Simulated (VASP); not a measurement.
# YP2Pd2 (I4/mmm) in VASP: relaxation of shape and atoms at fixed volume with PBEsol

Aim: the relaxation of shape and atoms at fixed volume of YP2Pd2 with PBEsol.

Program: VASP 6.6.1. These are calculated values, not measurements. Logs are shortened: lines on timing, memory, paths and dates and some standing lists are left out, and cuts for length are marked.

## Step 1: The cell of the first run

Symmetry: I4/mmm, No. 139, tetragonal system. The conventional cell has a = 4.002 Å, b = 4.002 Å, c = 9.711 Å, α = 90.00°, β = 90.00°, γ = 90.00°. Y (site symmetry 4/mmm) has 10 P at 3.03 to 3.77 Å and 8 Pd at 3.15 Å and 4 Y at 4.00 Å within 4.1 Å. P (site symmetry 4mm) has 1 P at 2.17 Å and 4 Pd at 2.41 Å within 2.9 Å. Pd (site symmetry -4m2) has 4 P at 2.41 Å and 4 Pd at 2.83 Å and 4 Y at 3.15 Å within 3.2 Å.

## Step 2: Relaxation of shape and atoms at fixed volume, PBEsol (15.55 Å³/atom)

INCAR

```
SYSTEM = YP2Pd2
ALGO     = Normal         ! electronic algorithm
EDIFF    = 1E-6           ! SCF threshold, eV
EDIFFG   = -0.01          ! ionic threshold
ENCUT    = 600            ! plane-wave cutoff, eV
GGA      = PS             ! functional
IBRION   = 2              ! ionic algorithm
ISIF     = 4              ! what is computed and relaxed
ISMEAR   = 0              ! smearing method
LASPH    = .True.         ! aspherical terms in the spheres
LCHARG   = .False.        ! write CHGCAR
LREAL    = .False.        ! projectors in reciprocal space
LWAVE    = .False.        ! write WAVECAR
NELM     = 80             ! most SCF steps
NSW      = 50             ! ionic steps
PREC     = Accurate       ! precision mode
SIGMA    = 0.1            ! smearing width, eV
```

KPOINTS

```
k-points
0
Gamma
  12 12 12
  0 0 0
```

POSCAR

```
YP2Pd2
1.0
   -2.0007505155      2.0007505155      4.8556846493
    2.0007505155     -2.0007505155      4.8556846493
    2.0007505155      2.0007505155     -4.8556846493
Y P Pd
1 2 2
Direct
    0.0000000000      0.0000000000      0.0000000000
    0.3883879596      0.3883879596      0.0000000000
    0.6116120404      0.6116120404      0.0000000000
    0.7500000000      0.2500000000      0.5000000000
    0.2500000000      0.7500000000      0.5000000000
```

Potentials or basis: VASP PAW PBE potentials, release 64 (Y_sv, P, Pd).

Started as:

```bash
$ cat potpaw_PBE.64/Y_sv/POTCAR potpaw_PBE.64/P/POTCAR potpaw_PBE.64/Pd/POTCAR > POTCAR
$ mpirun -np 1 vasp_std > vasp.out
```

OUTCAR:

```text
SYSTEM = YP2Pd2
   EDIFF = 1E-6
   EDIFFG = -0.01
   ENCUT = 600
   GGA = PS
   IBRION = 2
   ISIF = 4
   ISMEAR = 0
   LASPH = .True.
   LREAL = .False.
   NELM = 80
   NSW = 50
   PREC = Accurate

 ion  position               nearest neighbor table
   1  0.000  0.000  0.000-   3 3.03   3 3.03   3 3.03   2 3.03   3 3.03   2 3.03   2 3.03   2 3.03
                             5 3.15   4 3.15   5 3.15   4 3.15   4 3.15   4 3.15   5 3.15   5 3.15
   2  0.388  0.388  0.000-   3 2.17   4 2.41   5 2.41   5 2.41   4 2.41   1 3.03   1 3.03   1 3.03
                             1 3.03
   3  0.612  0.612  0.000-   2 2.17   4 2.41   5 2.41   4 2.41   5 2.41   1 3.03   1 3.03   1 3.03
                             1 3.03
   4  0.750  0.250  0.500-   2 2.41   3 2.41   2 2.41   3 2.41   5 2.83   5 2.83   5 2.83   5 2.83
                             1 3.15   1 3.15   1 3.15   1 3.15
   5  0.250  0.750  0.500-   2 2.41   3 2.41   2 2.41   3 2.41   4 2.83   4 2.83   4 2.83   4 2.83
                             1 3.15   1 3.15   1 3.15   1 3.15

  LATTYP: Found a body centered tetragonal cell.
 ALAT       =     4.0015010310
 C/A-ratio  =     2.4269315998

  Lattice vectors:

 A1 = (  -2.0007505155,   2.0007505155,   4.8556846493)
 A2 = (   2.0007505155,  -2.0007505155,   4.8556846493)
 A3 = (   2.0007505155,   2.0007505155,  -4.8556846493)

Analysis of symmetry for initial positions (statically):
=====================================================================
 Subroutine PRICEL returns:
 Original cell was already a primitive cell.

 Routine SETGRP: Setting up the symmetry group for a
 body centered tetragonal supercell.

 Subroutine GETGRP returns: Found 16 space group operations
 (whereof 16 operations were pure point group operations)
 out of a pool of 16 trial point group operations.

The static configuration has the point symmetry D_4h.

Analysis of symmetry for dynamics (positions and initial velocities):
=====================================================================
 Subroutine PRICEL returns:
 Original cell was already a primitive cell.

 Routine SETGRP: Setting up the symmetry group for a
 body centered tetragonal supercell.

 Subroutine GETGRP returns: Found 16 space group operations
 (whereof 16 operations were pure point group operations)
 out of a pool of 16 trial point group operations.

The dynamic configuration has the point symmetry D_4h.

 Subroutine INISYM returns: Found 16 space group operations
 (whereof 16 operations are pure point group operations),
 and found     1 'primitive' translations

----------------------------------------------------------------------------------------

[... 106 lines left out ...]
   POTIM  = 0.5000    time-step for ionic-motion
   TEBEG  =    0.0;   TEEND  =   0.0 temperature during run
   PSTRESS=    0.0 pullay stress
   NELECT =      41.0000    total number of electrons
   NUPDOWN=      -1.0000    fix difference up-down
   EMIN   =  10.00;   EMAX   =-10.00  energy-range for DOS
   EFERMI =   0.00;   METHOD = LEGACY
   ISMEAR =     0;   SIGMA  =   0.10  broadening in eV -4-tet -1-fermi 0-gaus
   EFERMI_NEDOS =   21; number of points for ismear=-14 and -15
   IALGO  =     38    algorithm
   IMIX   =      4    mixing-type and parameters
     AMIX     =   0.40;   BMIX     =  1.00
     AMIX_MAG =   1.60;   BMIX_MAG =  1.00
  volume/ion in A,a.u.               =      15.55       104.94
  Fermi-wavevector in a.u.,A,eV,Ry     =   1.322627  2.499402 23.801240  1.749342
  Thomas-Fermi vector in A             =   2.452294
   LORBIT       =      0    0 simple, 1 ext, 2 COOP (PROOUT), +10 PAW based schemes
   GGA     = PS    functional components
   LHFCALC =     F    Hartree Fock is set to
   AEXX    =    0.0000 exact exchange contribution
   IVDW    =     0    specifies the selected vdW correction
   LEPSILON=     F    determine dielectric tensor
   LRPA    =     F    only Hartree local field effects (RPA)
 conjugate gradient relaxation of ions
 non-spin polarized calculation
 Gauss-broadening in eV      SIGMA  =   0.10
  energy-cutoff  :      600.00
  volume of cell :       77.75
 maximum number of plane-waves:      2624
 NGX is ok and might be reduce to    48
   NGX = 23   NGY = 23   NGZ = 23

--------------------------------------- Ionic step        1  -------------------------------------------

 number of electron      41.0000002 magnetization

 Free energy of the ion-electron system (eV)
  ---------------------------------------------------
  ext. energy  EPLUGINS =         0.00000000
  ---------------------------------------------------
  free energy    TOTEN  =       -35.37812086 eV

  energy without entropy =      -35.37172486  energy(sigma->0) =      -35.37492286

------------------------ aborting loop because EDIFF is reached ----------------------------------------

  FORCE on cell =-STRESS in cart. coord.  units (eV):
  Direction    XX          YY          ZZ          XY          YZ          ZX
  --------------------------------------------------------------------------------------
  -------------------------------------------------------------------------------------
  Total        2.4440353      2.4440353      2.5824600      0.0000000     -0.0000000      0.0000000
  in kB       50.3641744     50.3641744     53.2166879      0.0000000     -0.0000000      0.0000000
  external PRESSURE =      51.3150122 kB  Pullay stress =       0.0000000 kB
[... 143 lines left out ...]
--------------------------------------- Ionic step        5  -------------------------------------------

 number of electron      41.0000002 magnetization

 Free energy of the ion-electron system (eV)
  ---------------------------------------------------
  ext. energy  EPLUGINS =         0.00000000
  ---------------------------------------------------
  free energy    TOTEN  =       -35.37949067 eV

  energy without entropy =      -35.37314716  energy(sigma->0) =      -35.37631891

 E-fermi :   9.7814     XC(G=0): -12.2069

 val. band max:        9.7804087351   @ k =  -0.3333   0.3333   0.1667
 cond. band min:       9.7838511133   @ k =  -0.4167   0.5000   0.2500
 fundamental gap:      0.0034423783
 Fermi energy:         9.7814436228

 k-point     1 :       0.0000    0.0000    0.0000
  band No.  band energies     occupation
      1     -33.0754      2.00000
      2     -13.1491      2.00000
      3     -13.1209      2.00000
      4     -13.1209      2.00000
      5      -4.5197      2.00000
      6      -0.9502      2.00000
[... 637 lines left out ...]
     23      12.2402      0.00000
     24      12.6384      0.00000

 [... further k-points ...]
[... 5 lines left out ...]
  --------------------------------------------------------------------------------------
  -------------------------------------------------------------------------------------
  Total        2.4036754      2.4036754      2.3952392      0.0000000     -0.0000000     -0.0000000
  in kB       49.5324785     49.5324785     49.3586336      0.0000000     -0.0000000     -0.0000000
  external PRESSURE =      49.4745302 kB  Pullay stress =       0.0000000 kB
[... 20 lines left out ...]
  FREE ENERGIE OF THE ION-ELECTRON SYSTEM (eV)
  ---------------------------------------------------
  free  energy   TOTEN  =       -35.3794906705 eV

  energy  without entropy=      -35.3731471566  energy(sigma->0) =      -35.37631891

 reached required accuracy - stopping structural energy minimisation
```

CONTCAR:

```text
YP2Pd2
   1.00000000000000
    -1.9962361093544836    1.9962361093544836    4.8776713458753278
     1.9962361093544836   -1.9962361093544836    4.8776713458753278
     1.9962361093544836    1.9962361093544836   -4.8776713458753278
  Y               P               Pd
     1     2     2
Direct
     0.0000000000000000    0.0000000000000000    0.0000000000000000
     0.3892013272853131    0.3892013272853131    0.0000000000000000
     0.6107986727146869    0.6107986727146869    0.0000000000000000
     0.7500000000000000    0.2500000000000000    0.5000000000000000
     0.2500000000000000    0.7500000000000000    0.5000000000000000

  0.00000000E+00  0.00000000E+00  0.00000000E+00
  0.00000000E+00  0.00000000E+00  0.00000000E+00
  0.00000000E+00  0.00000000E+00  0.00000000E+00
  0.00000000E+00  0.00000000E+00  0.00000000E+00
  0.00000000E+00  0.00000000E+00  0.00000000E+00
```

It took 49 min on 1 thread of Intel Xeon 8259CL, shared host; peak memory 0.65 GiB.

What came out:

* Free energy: -35.3795 eV
* Energy gained by relaxing: 0.3 meV/atom
* Ionic steps: 5
* Pressure after relaxing: 4.9 GPa
* Band gap on the k mesh: zero (an odd number of electrons rules out a gap without spin polarisation)

Forces on the atoms (eV/Å):
```
Y    0.000  0.000  0.000
P    0.000  0.000  0.003
P    0.000  0.000 -0.003
Pd   0.000  0.000  0.000
Pd   0.000  0.000  0.000
```

The path:
```csv
step,energy change (eV),largest force (eV/Å),pressure (GPa),volume (Å³)
1,0.0000,0.1338,5.13,77.75
2,-0.0009,0.0331,5.02,77.75
3,-0.0009,0.0208,5.01,77.75
4,-0.0013,0.0067,4.98,77.75
5,-0.0014,0.0025,4.95,77.75
```

Final structure:
```
Y P Pd
1.0
    -1.99624    1.99624    4.87767
     1.99624   -1.99624    4.87767
     1.99624    1.99624   -4.87767
Y P Pd
1 2 2
Direct
  0.00000 0.00000 0.00000
  0.38920 0.38920 0.00000
  0.61080 0.61080 0.00000
  0.75000 0.25000 0.50000
  0.25000 0.75000 0.50000
```

Caveat: the PAW data sets were made with another functional, which shifts forces and pressure a little.
